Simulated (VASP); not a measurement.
# Band-edge properties of Rb2O (R-3m), part 10 of 10

Aim: the gap of Rb2O, the masses at its band edges and their response to strain. The start is a computed cell from the Materials Project.

VASP 6.6.1, plane waves and PAW; the level of theory is named at each step.

So far. Step 24 (Bands of the strained cell): The run ends at a pressure of -1.55 GPa, with forces up to 6.6e-4 eV/Å.

## (26) Orbitals for bands with HSE06

This step: PBE; plane waves and PAW (Rb_sv, O) (VASP 6.6.1).

The hybrid starts from PBE orbitals, which saves many expensive cycles.

The input, INCAR:

```
SYSTEM = Rb2O
PREC = Accurate
ENCUT = 520
EDIFF = 1E-05
NELM = 100
ISMEAR = 0
SIGMA = 0.02
LREAL = .FALSE.
ALGO = Normal
GGA = PE
NBANDS = 18
LORBIT = 11
LWAVE = .TRUE.
LCHARG = .FALSE.
KPAR = 4
```

The input, POSCAR:

```
Rb2O
1.0
    2.1624879810      1.2485130180      5.9389880000
   -2.1624879810      1.2485130180      5.9389880000
    0.0000000000     -2.4970260360      5.9389880000
Rb O
2 1
Direct
    0.2671446482      0.2671446482      0.2671446482
    0.7328553518      0.7328553518      0.7328553518
    0.0000000000      0.0000000000      0.0000000000
```

The input, KPOINTS:

```
Automatic mesh
0
Gamma
4 4 4
0 0 0
```

PAW data sets: Rb_sv and O (LDA family, release 64).

The run is started by

```
$ mpirun -np 4 vasp_std
```

The program printed:

```text
[banner, memory and clock lines left out]
running    4 mpi-ranks, on    1 nodes
 distrk:  each k-point on    1 cores,    4 groups
 distr:  one band on    1 cores,    1 groups

 POSCAR found type information on POSCAR RbO
 POSCAR found :  2 types and       3 ions
|                                                                             |
|               ----> ADVICE to this user running VASP <----                  |
|                                                                             |
|     You enforced a specific xc type in the INCAR file but a different       |
|     [... a line on the potential file left out ...]
|     I HOPE YOU KNOW WHAT YOU ARE DOING!                                     |
|                                                                             |

 LDA part: xc-table for (Slater+PW92), standard interpolation
 POSCAR, INCAR and KPOINTS ok, starting setup
 FFT: planning ... GRIDC
 FFT: planning ... GRID_SOFT
 FFT: planning ... GRID
 WAVECAR not read
 entering main loop
       N       E                     dE             d eps       ncg     rms          rms(c)
DAV:   1     0.137054853747E+03    0.13705E+03   -0.10899E+04   468   0.115E+03
DAV:   2    -0.471836201012E+01   -0.14177E+03   -0.13787E+03   616   0.237E+02
DAV:   3    -0.154546375332E+02   -0.10736E+02   -0.10710E+02   724   0.641E+01
DAV:   4    -0.155991318515E+02   -0.14449E+00   -0.14443E+00   644   0.682E+00
DAV:   5    -0.156020446501E+02   -0.29128E-02   -0.29127E-02   670   0.701E-01    0.120E+01
DAV:   6    -0.100296762589E+02    0.55724E+01   -0.35636E+01   488   0.271E+01    0.857E+00
DAV:   7    -0.970432677787E+01    0.32535E+00   -0.26242E+00   512   0.857E+00    0.371E+00
DAV:   8    -0.947940306836E+01    0.22492E+00   -0.95073E-01   602   0.481E+00    0.109E+00
DAV:   9    -0.947872540185E+01    0.67767E-03   -0.25028E-01   506   0.179E+00    0.512E-01
DAV:  10    -0.948741565934E+01   -0.86903E-02   -0.14045E-01   502   0.137E+00    0.435E-01
DAV:  11    -0.948794102876E+01   -0.52537E-03   -0.13993E-01   508   0.109E+00    0.393E-01
DAV:  12    -0.948379979060E+01    0.41412E-02   -0.20411E-02   492   0.529E-01    0.101E-01
DAV:  13    -0.948378032090E+01    0.19470E-04   -0.38379E-03   526   0.231E-01    0.414E-02
DAV:  14    -0.948383441086E+01   -0.54090E-04   -0.12247E-03   526   0.126E-01    0.433E-02
DAV:  15    -0.948378943972E+01    0.44971E-04   -0.28798E-04   492   0.596E-02    0.515E-03
DAV:  16    -0.948379184960E+01   -0.24099E-05   -0.32753E-05   414   0.233E-02
   1 F= -.94837918E+01 E0= -.94837918E+01  d E =-.923794E-38
 writing wavefunctions
```

Elapsed: 13 s, on 4 MPI ranks of Intel Xeon 6975P-C (Granite Rapids), shared host; peak memory 1.3 GiB.

Parts of OUTCAR (step 26):

```text
   k-points           NKPTS =     13   k-points in BZ     NKDIM =     13   number of bands    NBANDS=     18

   NELECT =      24.0000    total number of electrons

 E-fermi :   0.6552

 k-point     1 :       0.0000    0.0000    0.0000
  band No.  band energies     occupation
    ...
      8      -9.8349      2.00000
      9      -9.8349      2.00000
     10      -0.3262      2.00000
     11       0.0119      2.00000
     12       0.0119      2.00000
     13       0.9229      0.00000
     14       5.1064      0.00000
     15       6.0979      0.00000
     16       6.0979      0.00000
     17       7.3707      0.00000
    ...

  Total        0.5631008      0.5631008      0.7042509      0.0000000      0.0000000      0.0000000
  in kB        9.3774825      9.3774825     11.7280958      0.0000000      0.0000000      0.0000000
  external PRESSURE =      10.1610203 kB  Pullay stress =       0.0000000 kB

 POSITION                                       TOTAL-FORCE (eV/Angst)
 -----------------------------------------------------------------------------------
      0.00000      0.00000      4.75971         0.000000     -0.000000     -0.332299
      0.00000      0.00000     13.05726         0.000000      0.000000      0.332299
      0.00000      0.00000      0.00000         0.000000      0.000000      0.000000
 -----------------------------------------------------------------------------------
    total drift:                               -0.000000     -0.000000      0.000000

  FREE ENERGIE OF THE ION-ELECTRON SYSTEM (eV)
  ---------------------------------------------------
  free  energy   TOTEN  =        -9.4837918496 eV

  energy  without entropy=       -9.4837918496  energy(sigma->0) =       -9.48379185

[... 6 parts as in an earlier step ...]

[... 10 further parts left out ...]
```

The PAW data sets were made with LDA, a small mismatch for this functional.

This step gave:

```yaml
scf_cycles: 16
bands: 18
irreducible_k_points: 13
free_energy_toten: -9.484 eV
fermi_energy: 0.6552 eV
pressure: 1.016 GPa
gap_on_the_k_mesh: 0.4466 eV
least_direct_gap_on_the_k_mesh: 0.911 eV
```

Force by atom:

| atom | x (eV/Å) | y (eV/Å) | z (eV/Å) | size |
| --- | --- | --- | --- | --- |
| Rb1 | 0.000 | 0.000 | -0.332 | 0.332 |
| Rb2 | 0.000 | 0.000 | 0.332 | 0.332 |
| O3 | 0.000 | 0.000 | 0.000 | 0.000 |

At this level the gap is 0.45 eV on the k-mesh of the self-consistent run, which can miss the band edges.

## (27) Bands with HSE06

This step: HSE06; plane waves and PAW (Rb_sv, O) (VASP 6.6.1).

A quarter of screened exact exchange corrects much of the semilocal gap error; its cost forces a coarser mesh.

The input, INCAR:

```
SYSTEM = Rb2O
PREC = Accurate
ENCUT = 520
EDIFF = 1E-06
NELM = 100
ISMEAR = 0
SIGMA = 0.02
LREAL = .FALSE.
ALGO = Normal
LHFCALC = .TRUE.
AEXX = 0.25
GGA = PE
HFSCREEN = 0.2
LASPH = .TRUE.
NBANDS = 18
PRECFOCK = Fast
LORBIT = 11
LWAVE = .FALSE.
LCHARG = .FALSE.
KPAR = 4
ISIF = 2
```

POSCAR is that of step 26.

KPOINTS is that of step 26.

The input, KPOINTS_OPT:

```
Line mode
8
Line-mode
Reciprocal
  0.00000000   0.00000000   0.00000000 GAMMA
  0.50000000   0.00000000   0.00000000 L

  0.50000000   0.00000000   0.00000000 L
  0.50000000   0.19612919  -0.19612919 B1

  0.80387081   0.50000000   0.19612919 B
  0.50000000   0.50000000   0.50000000 Z

  0.50000000   0.50000000   0.50000000 Z
  0.00000000   0.00000000   0.00000000 GAMMA

  0.00000000   0.00000000   0.00000000 GAMMA
  0.34806460   0.00000000  -0.34806460 X

  0.65193540   0.34806460   0.00000000 Q
  0.50000000   0.50000000   0.00000000 F

  0.50000000   0.50000000   0.00000000 F
  0.65193540   0.65193540   0.19612919 P1

  0.65193540   0.65193540   0.19612919 P1
  0.50000000   0.50000000   0.50000000 Z

  0.50000000   0.00000000   0.00000000 L
  0.80387081   0.34806460   0.34806460 P
```

The WAVECAR or CHGCAR of an earlier step is read.

The run is started by

```
$ mpirun -np 4 vasp_std
```

The program printed:

```text
[banner, memory and clock lines left out]
running    4 mpi-ranks, on    1 nodes
 distrk:  each k-point on    1 cores,    4 groups
 distr:  one band on    1 cores,    1 groups

 POSCAR found type information on POSCAR RbO
 POSCAR found :  2 types and       3 ions
 [... a notice as in an earlier step ...]

 LDA part: xc-table for (Slater+PW92), standard interpolation
 found WAVECAR, reading the header
 POSCAR, INCAR and KPOINTS ok, starting setup
 FFT: planning ... GRIDC
 FFT: planning ... GRID_SOFT
 FFT: planning ... GRID
 reading WAVECAR
 the WAVECAR file was read successfully
 initial charge from wavefunction
 entering main loop
       N       E                     dE             d eps       ncg     rms          rms(c)
DAV:   1    -0.116018354567E+02   -0.11602E+02   -0.10711E+00   478   0.604E+00    0.155E+00
DAV:   2    -0.115811657357E+02    0.20670E-01   -0.11427E-01   598   0.173E+00    0.790E-01
DAV:   3    -0.115814638915E+02   -0.29816E-03   -0.20654E-02   578   0.574E-01    0.553E-01
DAV:   4    -0.115796975335E+02    0.17664E-02   -0.49848E-03   522   0.406E-01    0.328E-01
DAV:   5    -0.115796089644E+02    0.88569E-04   -0.98628E-04   548   0.190E-01    0.215E-01
DAV:   6    -0.115794948895E+02    0.11407E-03   -0.46388E-04   632   0.931E-02    0.130E-01
DAV:   7    -0.115795209781E+02   -0.26089E-04   -0.10104E-04   498   0.563E-02    0.862E-02
DAV:   8    -0.115795402960E+02   -0.19318E-04   -0.34290E-05   488   0.399E-02    0.565E-02
DAV:   9    -0.115795566763E+02   -0.16380E-04   -0.11221E-05   484   0.227E-02    0.368E-02
DAV:  10    -0.115795670941E+02   -0.10418E-04   -0.63115E-06   486   0.142E-02    0.237E-02
DAV:  11    -0.115795739697E+02   -0.68756E-05   -0.29129E-06   396   0.999E-03    0.154E-02
DAV:  12    -0.115795781076E+02   -0.41379E-05   -0.15572E-06   384   0.803E-03    0.102E-02
DAV:  13    -0.115795805449E+02   -0.24373E-05   -0.84773E-07   380   0.571E-03    0.674E-03
DAV:  14    -0.115795819642E+02   -0.14193E-05   -0.48901E-07   380   0.403E-03    0.445E-03
DAV:  15    -0.115795827851E+02   -0.82092E-06   -0.27211E-07   376   0.289E-03
   1 F= -.11579583E+02 E0= -.11579583E+02  d E =-.161297E-47
 Start KPOINTS_OPT (optional k-point list driver)
k-point batch [1-13\72]
       N       E                     dE             ncg
DAV:   1    -0.182159296838E+04   -0.79538E+04      468
DAV:   2    -0.354766963040E+04   -0.17261E+04      548
DAV:   3    -0.375293094778E+04   -0.20526E+03      670
DAV:   4    -0.376081051947E+04   -0.78796E+01      662
DAV:   5    -0.376100901582E+04   -0.19850E+00      686
DAV:   6    -0.376101182659E+04   -0.28108E-02      646
DAV:   7    -0.376101187363E+04   -0.47040E-04      684
DAV:   8    -0.376101187450E+04   -0.87434E-06      506
[...]
k-point batch [66-72\72]
       N       E                     dE             ncg
DAV:   1     0.117501277994E+04   -0.56626E+04      252
DAV:   2     0.273415516302E+03   -0.90160E+03      312
DAV:   3     0.164189492016E+03   -0.10923E+03      340
DAV:   4     0.159642607386E+03   -0.45469E+01      354
DAV:   5     0.159527626390E+03   -0.11498E+00      368
DAV:   6     0.159526191914E+03   -0.14345E-02      360
DAV:   7     0.159526170838E+03   -0.21076E-04      368
DAV:   8     0.159526170500E+03   -0.33804E-06      280
```

Run time: 29 min. Hardware: 4 MPI ranks; peak memory 1.8 GiB.

From OUTCAR (step 27):

```text
   k-points           NKPTS =     13   k-points in BZ     NKDIM =     64   number of bands    NBANDS=     18

   NELECT =      24.0000    total number of electrons

  exchange ACFDT corr.  =         0.00000000  see jH, gK, PRB 81, 115126

 E-fermi :  -0.0905

 k-point     1 :       0.0000    0.0000    0.0000
  band No.  band energies     occupation
    ...
      8     -11.1976      2.00000
      9     -11.1976      2.00000
     10      -1.0842      2.00000
     11      -0.8275      2.00000
     12      -0.8275      2.00000
     13       1.1630      0.00000
     14       5.6023      0.00000
     15       6.6424      0.00000
     16       6.6424      0.00000
     17       7.8840      0.00000
    ...

  Total        0.1102458      0.1102458      0.2933894     -0.0000000      0.0000000      0.0000000
  in kB        1.8359556      1.8359556      4.8858998     -0.0000000      0.0000000      0.0000000
  external PRESSURE =       2.8526036 kB  Pullay stress =       0.0000000 kB

 POSITION                                       TOTAL-FORCE (eV/Angst)
 -----------------------------------------------------------------------------------
      0.00000      0.00000      4.75971         0.000000      0.000000     -0.195433
      0.00000      0.00000     13.05726         0.000000      0.000000      0.195433
      0.00000      0.00000      0.00000         0.000000      0.000000     -0.000000
 -----------------------------------------------------------------------------------
    total drift:                                0.000000      0.000000      0.000000

  FREE ENERGIE OF THE ION-ELECTRON SYSTEM (eV)
  ---------------------------------------------------
  free  energy   TOTEN  =       -11.5795827851 eV

  energy  without entropy=      -11.5795827851  energy(sigma->0) =      -11.57958279

[... 7 parts as in an earlier step ...]

[... 9 further parts left out ...]
```

The k-mesh is coarse for exact exchange; levels may shift by about 0.1 eV on a finer one.

Numbers from this step:

| Property | Result |
| --- | --- |
| SCF cycles | 15 |
| free energy (TOTEN) | -11.58 eV |
| Fermi energy | -0.0905 eV |
| pressure | 0.2853 GPa |
| least gap on mesh and path | 1.456 eV |
| least direct gap on mesh and path | 1.990 eV |

Electronic bands along the path, in eV, zero at the valence-band top; v1 is the highest filled band, c1 the lowest empty one:

| point | v3 | v2 | v1 | c1 | c2 | c3 | c4 |
| --- | --- | --- | --- | --- | --- | --- | --- |
| Γ | -0.79 | -0.53 | -0.53 | 1.46 | 5.90 | 6.94 | 6.94 |
| 0.43 of the way | -0.67 | -0.49 | -0.39 | 2.30 | 5.76 | 6.29 | 7.11 |
| L | -0.55 | -0.18 | -0.05 | 3.79 | 4.48 | 5.84 | 7.16 |
| 0.43 of the way | -0.42 | -0.21 | -0.09 | 3.85 | 4.52 | 6.07 | 6.32 |
| B1 | -0.31 | -0.27 | -0.12 | 4.07 | 4.76 | 4.99 | 6.69 |
| jump to B | -0.31 | -0.27 | -0.12 | 4.07 | 4.76 | 4.99 | 6.69 |
| 0.57 of the way | -0.68 | -0.49 | -0.33 | 3.07 | 5.55 | 5.65 | 6.42 |
| Z | -0.93 | -0.52 | -0.52 | 2.91 | 4.62 | 6.55 | 7.62 |
| 0.43 of the way | -0.88 | -0.52 | -0.52 | 2.18 | 5.42 | 6.88 | 7.31 |
| Γ | -0.79 | -0.53 | -0.53 | 1.46 | 5.90 | 6.94 | 6.94 |
| 0.43 of the way | -0.60 | -0.55 | -0.28 | 2.56 | 5.77 | 6.19 | 6.54 |
| X | -0.30 | -0.25 | -0.13 | 4.06 | 4.72 | 5.06 | 6.73 |
| jump to Q | -0.30 | -0.25 | -0.13 | 4.06 | 4.72 | 5.06 | 6.73 |
| 0.43 of the way | -0.53 | -0.22 | -0.05 | 3.90 | 4.74 | 5.00 | 7.02 |
| F | -0.70 | -0.19 | 0.00 | 3.70 | 4.60 | 5.18 | 7.21 |
| 0.57 of the way | -0.68 | -0.19 | -0.01 | 3.69 | 4.60 | 5.23 | 7.15 |
| P1 | -0.66 | -0.20 | -0.02 | 3.67 | 4.62 | 5.33 | 7.06 |
| 0.43 of the way | -0.70 | -0.34 | -0.33 | 3.12 | 5.33 | 5.99 | 6.14 |
| Z | -0.93 | -0.52 | -0.52 | 2.91 | 4.62 | 6.55 | 7.62 |
| jump to L | -0.55 | -0.18 | -0.05 | 3.79 | 4.48 | 5.84 | 7.16 |
| 0.43 of the way | -0.57 | -0.19 | -0.04 | 3.76 | 4.51 | 5.71 | 7.06 |
| P | -0.66 | -0.20 | -0.02 | 3.67 | 4.62 | 5.33 | 7.06 |

Of the projections kept (Rb, O), the largest for each band there; the rest of the weight can lie on other orbitals:

| point | v3 | v2 | v1 | c1 | c2 | c3 | c4 |
| --- | --- | --- | --- | --- | --- | --- | --- |
| Γ | O 0.94 | O 0.92 | O 0.92 | Rb 0.85 | O 0.55 | Rb 1.00 | Rb 1.00 |
| L | O 0.92 | O 0.91 | O 0.91 | Rb 0.84 | Rb 0.97 | Rb 0.99 | Rb 0.61 |
| B1 | O 0.91 | O 0.90 | O 0.92 | Rb 0.96 | Rb 0.93 | Rb 0.73 | Rb 0.93 |
| B | O 0.91 | O 0.90 | O 0.92 | Rb 0.96 | Rb 0.93 | Rb 0.73 | Rb 0.93 |
| Z | O 0.92 | O 0.92 | O 0.92 | O 0.56 | Rb 0.76 | Rb 0.75 | Rb 1.00 |
| Γ | O 0.94 | O 0.92 | O 0.92 | Rb 0.85 | O 0.55 | Rb 1.00 | Rb 1.00 |

The electronic bands as a text plot (rows in eV, shown from -0.9 to 6.1 only; labels by their first letter):

```
    6.0 |++  ++   +++        +      ++++                ++ +
    5.7 |  +++++++   +    +++      +    +++++          +  +   ++
    5.4 |                ++++     +          ++      ++ +++     +
    5.1 |      +      ++++   +   +          +  + ++++  +   +
    4.8 |       +      ++     + +            +++++    +     +
    4.5 |        ++++++        +                  ++++       ++++
    4.2 |
    3.9 |        ++++++++                    +++++
    3.6 |       +        +                        +++++       +++
    3.3 |                 ++                +          +
    3.1 |      +            ++++          ++            ++++++
    2.8 |    ++                 +
    2.5 |                        +       +
    2.2 |   +                     +     +
    1.9 |  +
    1.6 |++                        +++++
    1.3 |
    1.0 |
    0.7 |
    0.4 |
    0.1 |                                         ****        ***
   -0.2 |    ****************            *****************    ***
   -0.5 |****  ******   *********************   **      ********
   -0.8 |******             *************         ************  *
         Γ       L    B|B       Z    Γ        X|Q  F P      Z|L P
```

Force by atom:

| atom | x (eV/Å) | y (eV/Å) | z (eV/Å) | size |
| --- | --- | --- | --- | --- |
| Rb1 | 0.000 | 0.000 | -0.195 | 0.195 |
| Rb2 | 0.000 | 0.000 | 0.195 | 0.195 |
| O3 | 0.000 | 0.000 | 0.000 | 0.000 |

At this level the gap is 1.46 eV. The largest force, 0.20 eV/Å, shows that the atoms would still move at this level, mesh and basis.

## (28) Results

| Item | Value |
| --- | --- |
| gap, LDA | 0.357 eV |
| gap with spin-orbit coupling | 0.355 eV |
| gap, HSE06 without spin-orbit coupling | 1.46 eV |
| electron masses, over the table's valid entries, with spin-orbit coupling | 0.31 to 0.38 electron masses |
| hole masses, over the table's valid entries, with spin-orbit coupling | 1.7 to 9.4 electron masses |

**Reading.** In this R-3m structure the LDA gap is 0.36 eV and indirect; the smallest direct gap is 0.84 eV. Spin-orbit coupling changes the gap by -1 meV on the same mesh. HSE06, on a coarser mesh, gives 1.46 eV, 1.10 eV more. The masses of the two step lengths differ by up to 1 %, so the edges with valid masses are near parabolic there; other directions were not tested. Stretching all axes by 0.5 % moves the gap by -11 meV. Where a small direct gap sets a mass, a semilocal functional that makes the gap too small makes the mass too light; phonons, excitons and temperature are left out.

[Lines on the potential files, build, host, timing and source positions are cut from VASP's logs without a mark.]

[Logs are printed without paths, hosts, clocks, repeated set-up lines and the standing remarks that a program may print on its own settings, such as how far it seeks lower states.]

[Hosts, paths, dates, database ids (printed as entryN), source tags and the programs' standing remarks are cut or masked in the printed files.]

[In band tables of VASP the shares of atoms and orbitals are scaled to a sum of 1 inside the atoms' spheres.]

[Gaps and slopes under strain along one axis are those of the sampled path and mesh points; where strain splits equal valleys, another of them can be the edge.]
